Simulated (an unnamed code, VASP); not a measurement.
# MoP in two plane-wave programs

One calculation is typed for both programs; each brings its own data sets. How far apart do they land? The structure shown comes from an earlier run, which isn't shown and may have moved the atoms alone.

Program: the unnamed code. Level of theory: plane waves, with VASP 6.6.1 beside it; LDA. Results are calculated unless marked as measured.

## 1. The starting structure

Symmetry: P-6m2, No. 187, hexagonal system. Conventional cell: a = 3.294 Å, b = 3.294 Å, c = 3.387 Å, α = 90.00°, β = 90.00°, γ = 120.00°. Nearest to Mo lie 6 P at 2.55 Å. Nearest to P lie 6 Mo at 2.55 Å. Farther neighbours are not listed.

As a file:

```cif
data_structure
_symmetry_space_group_name_H-M 'P-6m2'
_symmetry_Int_Tables_number 187
_cell_length_a 3.2942
_cell_length_b 3.2942
_cell_length_c 3.3871
_cell_angle_alpha 90.000
_cell_angle_beta 90.000
_cell_angle_gamma 120.000
_cell_volume 31.83
loop_
_atom_site_label
_atom_site_type_symbol
_atom_site_symmetry_multiplicity
_atom_site_Wyckoff_symbol
_atom_site_fract_x
_atom_site_fract_y
_atom_site_fract_z
_atom_site_occupancy
Mo1 Mo 1 a 0.00000 0.00000 0.00000 1
P1 P 1 d 0.33333 0.66667 0.50000 1
```

## 2. The unnamed code: elastic constants, LDA, pair 1

The unnamed code runs on its default PAW (the set named soft_2) files.

Elastic constants are differences of stresses under small strains, so they test the stress and the mesh.

Input file input.yaml:

```yaml
crystal:
  lattice:
    - [3.2942283187, 0.0, 0.0]
    - [-1.6471141594, 2.8528854099, 0.0]
    - [0.0, 0.0, 3.3871118167]
  atoms:
    - { symbol: Mo, position: [0.0, 0.0, 0.0] }
    - { symbol: P, position: [0.3333333333, 0.6666666667, 0.5] }
kpoints:
  mp_grid: { grid: [1, 1, 1] }
hamiltonian:
  xc: lda
scf:
  occupations: { method: gaussian, width: 0.1 }
output:
  forces: true
  stress: true
  eigenvalues: true
elastic:
  mode: relaxed_ion
  stencil: two_point
```

The run is started by

```sh
$ dft run input.yaml --threads 4 --pin off --max-ram 8192MiB --backend cpu --events-out ev --progress --plain --runs-dir out
```

Numbers of over 12 decimals in the logs are rounded to 6 here.

Log:

```text
Engine: dft, aarch64-unknown-linux-gnu
Pseudopotentials: kind: paw
Pseudopotential: Mo, paw, valence charge 14, recommended cutoff 420 eV (normal), Mo.paw
Pseudopotential: P, paw, valence charge 5, recommended cutoff 420 eV (normal), P.paw
Functional definition: SPW92
  exchange = slater_x
  correlation = pw_c
Crystal: 2 atoms, lattice volume = 31.832 Å³
Basis set: ecut = 420 eV, 635 PW (Γ)
Bands: 14, of which v1, the nominal top of the filled ones, is band 10 counted from 1 (9 counted from 0)
Symmetry: 12 space group operations
Space group: P-6m2 (ITA 187), of the structure as read, at distance tolerance 3.2e-5 Å
k-points: 1
Non-local potential: Mo, projectors of the file, l = 0: 3, l = 1: 2, l = 2: 2, l = 3: 1
Non-local potential: P, projectors of the file, l = 0: 2, l = 1: 2, l = 2: 2
PAW form: soft (Blöchl's): semilocal exchange-correlation on the pseudo side does not see the compensation charge
PAW frozen core: Mo, regenerated for the run's functional, and the local potential with it (the file was generated under x = pbe(κ = 0.804, μ = 0.219515), c = pbe(β = 0.066725))
PAW frozen core: P, regenerated for the run's functional, and the local potential with it (the file was generated under x = pbe(κ = 0.804, μ = 0.219515), c = pbe(β = 0.066725))
PAW one-centre angular grid: Mo, 590 points (default); XC on 64 Gauss nodes
PAW one-centre angular grid: P, 110 points (default); XC on 64 Gauss nodes
Initial density: superposition of atomic densities (neutral atoms: chi_scale 0, normalization atom), corrected by the library's trained network
Initial wavefunctions: pseudopotential atomic-orbital guess
Functional: x = slater, c = lda
SCF iter   1: F=—  HF=-5564.410068 eV  |F-HF|=—  |Δ(HF+E_count)|=         —  Δρ=8.65e-2  dr2=2.80e0  ethr=1.77e-3  ⟨swp⟩=5.0  Hψ=80  notcnv=0
preconditioner: auto → none  [insulator: Δε(μ)=1.368 eV  Ē_g=7.263 eV  σ=0.100 eV  W_gap=0.75  n_scr=8 (ndim 8)  ℏωp=21.8 eV  f_vac=0.000  D(μ)=17.98/eV (n_scr^D=562)  ε∞_Penn≈10.0]
SCF iter   2: F=—  HF=-5563.564131 eV  |F-HF|=—  |Δ(HF+E_count)|=   8.46e-1  Δρ=3.16e-2  dr2=1.31e-1  ethr=1.77e-3  ⟨swp⟩=3.0  Hψ=37  notcnv=0
SCF iter   3: F=—  HF=-5563.530114 eV  |F-HF|=—  |Δ(HF+E_count)|=   3.40e-2  Δρ=1.06e-2  dr2=1.28e-2  ethr=6.91e-4  ⟨swp⟩=2.0  Hψ=20  notcnv=0
SCF iter   4: F=—  HF=-5563.528206 eV  |F-HF|=—  |Δ(HF+E_count)|=   1.91e-3  Δρ=1.19e-3  dr2=2.15e-4  ethr=6.72e-5  ⟨swp⟩=1.0  Hψ=14  notcnv=0
SCF iter   5: F=—  HF=-5563.528218 eV  |F-HF|=—  |Δ(HF+E_count)|=   1.15e-5  Δρ=2.09e-4  dr2=1.04e-5  ethr=1.13e-6  ⟨swp⟩=3.0  Hψ=28  notcnv=0
SCF iter   6: F=—  HF=-5563.528213 eV  |F-HF|=—  |Δ(HF+E_count)|=   4.56e-6  Δρ=5.12e-5  dr2=5.40e-7  ethr=5.49e-8  ⟨swp⟩=3.0  Hψ=28  notcnv=0
SCF iter   7: F=—  HF=-5563.528197 eV  |F-HF|=—  |Δ(HF+E_count)|=   1.62e-5  Δρ=3.24e-6  dr2=2.45e-9  ethr=2.84e-9  ⟨swp⟩=3.0  Hψ=19  notcnv=0
SCF iter   8: F=—  HF=-5563.528197 eV  |F-HF|=—  |Δ(HF+E_count)|=  1.82e-12  Δρ=7.32e-7  dr2=7.69e-11  ethr=1.29e-11  ⟨swp⟩=2.0  Hψ=19  notcnv=0
SCF iter   9: F=—  HF=-5563.528197 eV  |F-HF|=—  |Δ(HF+E_count)|=  1.46e-11  Δρ=6.42e-8  dr2=1.34e-12  ethr=4.04e-13 (applied; sched 1.00e-12)  ⟨swp⟩=2.0  Hψ=21  notcnv=0
SCF iter  10: F=-5563.528197 eV  HF=-5563.528197 eV  |F-HF|=0.00e0  |Δ(HF+E_count)|=  9.09e-13  Δρ=9.83e-9  dr2=3.55e-14  ethr=1.00e-12  ⟨swp⟩=5.0  Hψ=59  notcnv=0
SCF 1 converged in 10 iterations: F = -5563.528197 eV  dr2 = 3.55e-14
  greatest PAW one-centre occupation: 0.999 electrons in one spin orbital (limit 2), on the Mo atom at site 0 (counted from 0), in its partial waves of l = 0
Crystal: 2 atoms, lattice volume = 31.769 Å³
Symmetry: 4 space group operations
Initial density: handed on by an earlier stage of this run
Initial wavefunctions: pseudopotential atomic-orbital guess (no wavefunctions were taken with the density)
[...]
preconditioner: auto → none  [insulator: Δε(μ)=1.294 eV  Ē_g=7.125 eV  σ=0.100 eV  W_gap=0.71  n_scr=8 (ndim 8)  ℏωp=21.9 eV  f_vac=0.000  D(μ)=17.81/eV (n_scr^D=550)  ε∞_Penn≈10.4]
[...]
SCF 48 converged in 10 iterations: F = -5567.064114 eV  dr2 = 6.93e-14
relax step  14: F+E_penalty+E_count = -5567.06411375 eV  Δ(F+E_penalty+E_count) = -5.274e-7 eV  max|allowed force component| = 2.161e-4 eV/Å  Δτ_max = 0.0001 Å  (10 SCF iters, accepted)
[...]
SCF iter   2: F=—  HF=-5567.064114 eV  |F-HF|=—  |Δ(HF+E_count)|=   2.53e-7  Δρ=1.40e-4  dr2=3.17e-6  ethr=3.46e-10  ⟨swp⟩=2.0  Hψ=31  notcnv=0
SCF iter   3: F=—  HF=-5567.064114 eV  |F-HF|=—  |Δ(HF+E_count)|=   2.57e-7  Δρ=1.58e-6  dr2=4.55e-10  ethr=3.46e-10  ⟨swp⟩=2.0  Hψ=24  notcnv=0
SCF iter   4: F=—  HF=-5567.064114 eV  |F-HF|=—  |Δ(HF+E_count)|=  1.36e-10  Δρ=1.81e-7  dr2=1.02e-11  ethr=2.39e-12  ⟨swp⟩=2.0  Hψ=23  notcnv=0
SCF iter   5: F=—  HF=-5567.064114 eV  |F-HF|=—  |Δ(HF+E_count)|=  2.73e-12  Δρ=7.66e-8  dr2=1.56e-12  ethr=5.39e-14 (applied; sched 1.00e-12)  ⟨swp⟩=3.0  Hψ=24  notcnv=0
SCF iter   6: F=-5567.064114 eV  HF=-5567.064114 eV  |F-HF|=0.00e0  |Δ(HF+E_count)|=  9.09e-13  Δρ=1.74e-8  dr2=8.07e-14  ethr=1.00e-12  ⟨swp⟩=4.0  Hψ=57  notcnv=0
SCF 49 converged in 6 iterations: F = -5567.064114 eV  dr2 = 8.07e-14
relax step  15: F+E_penalty+E_count = -5567.06411375 eV  Δ(F+E_penalty+E_count) = -1.071e-9 eV  max|allowed force component| = 5.534e-7 eV/Å  Δτ_max = 0.0000 Å  (6 SCF iters, accepted)
iter 1 solved again at ethr=1.38e-12 eV; its pass at ethr=3.10e-3 eV (dr2=2.62e-10 eV) is discarded
SCF iter   1: F=—  HF=-5567.064114 eV  |F-HF|=—  |Δ(HF+E_count)|=         —  Δρ=1.72e-8  dr2=7.84e-14  ethr=1.38e-12  ⟨swp⟩=1.0  Hψ=94  notcnv=0
SCF iter   2: F=—  HF=-5567.064114 eV  |F-HF|=—  |Δ(HF+E_count)|=  9.09e-13  Δρ=1.17e-7  dr2=2.30e-12  ethr=1.00e-12  ⟨swp⟩=5.0  Hψ=52  notcnv=0
SCF iter   3: F=—  HF=-5567.064114 eV  |F-HF|=—  |Δ(HF+E_count)|=  1.82e-12  Δρ=3.10e-8  dr2=1.48e-13  ethr=1.21e-14 (applied; sched 1.00e-12)  ⟨swp⟩=1.0  Hψ=14  notcnv=0
SCF iter   4: F=-5567.064114 eV  HF=-5567.064114 eV  |F-HF|=2.73e-12  |Δ(HF+E_count)|=  3.64e-12  Δρ=4.37e-9  dr2=5.00e-15  ethr=1.00e-12  ⟨swp⟩=3.0  Hψ=47  notcnv=0
SCF 50 converged in 4 iterations: F = -5567.064114 eV  dr2 = 5.00e-15
2 of the elastic batch's strained cells closed on another state than the unstrained crystal's, so that the constants are between two states. The farthest is the member of strain η4, δ = -2.0e-3: the two states' filled orbitals part by 0.988, averaged over the k-points, and by 0.988 at one (0: one state; 1: an orbital that one fills and the other leaves empty or, under typed occupations or an excitation over a fill by count, two orbitals of unlike fill that trade places); up to 0.900 and 0.900 are taken as one state's
WARN: C11 and the rest of its column (C11 to C61, from strain 11), every constant that the crystal's symmetry builds from them, which can be the whole tensor where fewer than six strains are applied, and every modulus and the stability verdict built on them may be wrong in sign or size. Seen: in the pair of strain-11 cells at ±0.0020; in the cell at +0.0020 the ions' relaxation parts from the harmonic prediction from its forces and displacements by 114 %; the limit at this strain's size is 2.00 %. Do: rerun the whole batch at denser k-point meshes (`kpoints.mp_grid`) until the constants change by less than you need. [rest of the remark cut]
SCF converged after 10 iterations
Free energy (F): -5563.528197 eV
Harris-Foulkes:  -5563.528197 eV  (|F-HF|=0.00e0)
Internal energy: -5563.438316 eV  (E = F + TS)
E sigma→0 (E₀):  -5563.483257 eV
Entropy (-TS):   -0.089881 eV (-44.940 meV/atom)
Fermi energy:    15.542614 eV
--- Per-component energies (eV) ---
  E_band       = -85.577490
  E_kinetic    = 522.464585
  E_local      = -1120.311003  (includes V_loc(G=0)·N_el)
  E_nonlocal   = 182.995858
  E_hartree    = 388.206888
  E_xc         = -244.802607
  E_vxc        = -291.065377  (∫ρ·V_xc dr)
  E_paw        = -3629.756559  (= ΣΔE_a)
  E_vpaw       = -156.075369  (= ΣTr[D̂ρ^β])
  E_aug_tail   = 0.000034  (compensation charges beyond the density's cutoff)
  E_ewald      = -1662.825680
  E_core_change = 0.590168  (= ΣΔE_core)
  E_smearing   = -0.089881  (= −TS)
  E_closure    = 0.000000  (closes the sum)
  Σ components = -5563.528197   (vs F -5563.528197, Δ=0.00e0)
--- Forces (eV/Å), atoms counted from 1 ---
  atom   1  Mo     0.00000000    -0.00000000     0.00000000
  atom   2  P      0.00000000     0.00000000     0.00000000
  max |Σ_I F_I| component: 3.79e-25 eV/Å
--- Stress (GPa, compression-positive) ---
        0.000543       0.000000       0.000000
        0.000000       0.000543       0.000000
        0.000000       0.000000      -0.000488
  P = ⅓ Tr σ = 0.0002 GPa (0.002 kbar)
--- Band table (eV) ---
  k-point 0: bands = [... 6 lower, 12.6527, 12.6527, 14.3330, 15.5903, 15.5903, 18.5429, 18.5429, 20.4025]
--- Elastic constants: 3 strain directions × 2 members + reference (group order 12) ---
  dense FFT box of the reference and of every strained cell: 24×24×24
  strains applied: 11, 33, 23; error gains: componentwise 1.00 (the most a stress slope's error grows in a printed constant), spectral 1.41 (1 for all six strains in a standard setting)
  C = ∂σ_k/∂η_j (tension-positive GPa; Voigt order 11 22 33 23 13 12):
     -2653.862   1786.884     70.026     -0.000      0.000     -0.000
      1786.884  -2653.862     70.026      0.000     -0.000     -0.000
      1421.783   1421.783    396.906     -0.000      0.000     -0.000
         0.000     -0.000      0.000   -316.171     -0.000      0.000
        -0.000      0.000      0.000     -0.000   -316.171     -0.000
         0.000      0.000      0.000     -0.000      0.000  -2220.373
  reference stress σ⁰ (GPa):     -0.001     -0.001      0.000     -0.000     -0.000     -0.000
  C* (energy form; C + prestress term) asymmetry max|C*_kj − C*_jk| = 1.352e3 GPa — a small one proves nothing (zero by symmetry where the batch's group is 432, −43m or m−3m); a large one is finite-difference/SCF noise where every solve meets its electron count
  moduli (Voigt/Reuss/Hill, GPa): K = 182.95/476.60/329.77   G = -1116.51/-626.57/-871.54   E = -21961.65   ν = 11.599
  mechanically stable: NO (min eigenvalue of sym C = -4440.75 GPa)
  harmonic check of the ions' relaxations: strain 11: 1 of 1 pair far from harmonic (see the warning); strain 23: 1 pair too noisy to judge: this check cannot speak for C14 to C64 (a tighter `scf.convergence.dr2_threshold` may let it)
  the stresses are not corrected for the forces that the relaxations left standing (`elastic.f_tol`)
  strain η (Voigt 11):  stress-route row diagonal C_11 = -2653.86 GPa, energy-path curvature d²(F+E_count+ΔE)/dδ²/Ω₀ = -4648.67 GPa
         δ    σ_11 (GPa)             F (eV)   n_scf  n_hpsi   n_pw
    -2.000e-3       1.1470       -5563.5285213       7     201    635   relax 6 steps, max|allowed force component| 6.62e-6 eV/Å
     2.000e-3      -9.4685       -5563.5315591       6     189    635   relax 7 steps, max|allowed force component| 3.07e-5 eV/Å
  strain η (Voigt 33):  stress-route row diagonal C_33 = 396.91 GPa, energy-path curvature d²(F+E_count+ΔE)/dδ²/Ω₀ = 396.85 GPa
         δ    σ_33 (GPa)             F (eV)   n_scf  n_hpsi   n_pw
    -2.000e-3      -0.8006       -5563.5280542       8     279    635   relax 0 steps, max|allowed force component| 2.07e-25 eV/Å
     2.000e-3       0.7870       -5563.5280240       5     198    635   relax 0 steps, max|allowed force component| 3.45e-25 eV/Å
  strain η (Voigt 23):  stress-route row diagonal C_44 = -316.17 GPa, energy-path curvature d²(F+E_count+ΔE)/dδ²/Ω₀ = -8898267.67 GPa
         δ    σ_23 (GPa)             F (eV)   n_scf  n_hpsi   n_pw
    -2.000e-3       0.6324       -5567.0641137       2     160    635   relax 15 steps, max|allowed force component| 1.02e-5 eV/Å
     2.000e-3      -0.6323       -5567.0641137       4     219    635   relax 15 steps, max|allowed force component| 5.53e-7 eV/Å
```

Run time: 7.4 s. Hardware: 4 threads of Arm Neoverse V2, shared host; peak memory 0.26 GiB.

Reading the cycles: dr2 is the Hartree energy of the density residual (eV), the measure of convergence; HF is the Harris–Foulkes estimate of the energy, which meets the free energy F at convergence.

(Part 1 of 3 ends here.)

[Lines on the potential files, build, host, timing and source positions are cut from VASP's logs without a mark.]

[Logs are printed without paths, hosts, clocks, repeated set-up lines and the standing remarks that a program may print on its own settings, such as how far it seeks lower states.]

[Hosts, paths, dates, database ids (printed as entryN), source tags and the programs' standing remarks are cut or masked in the printed files.]

[VASP runs that did not converge can be left out without a line of their own.]
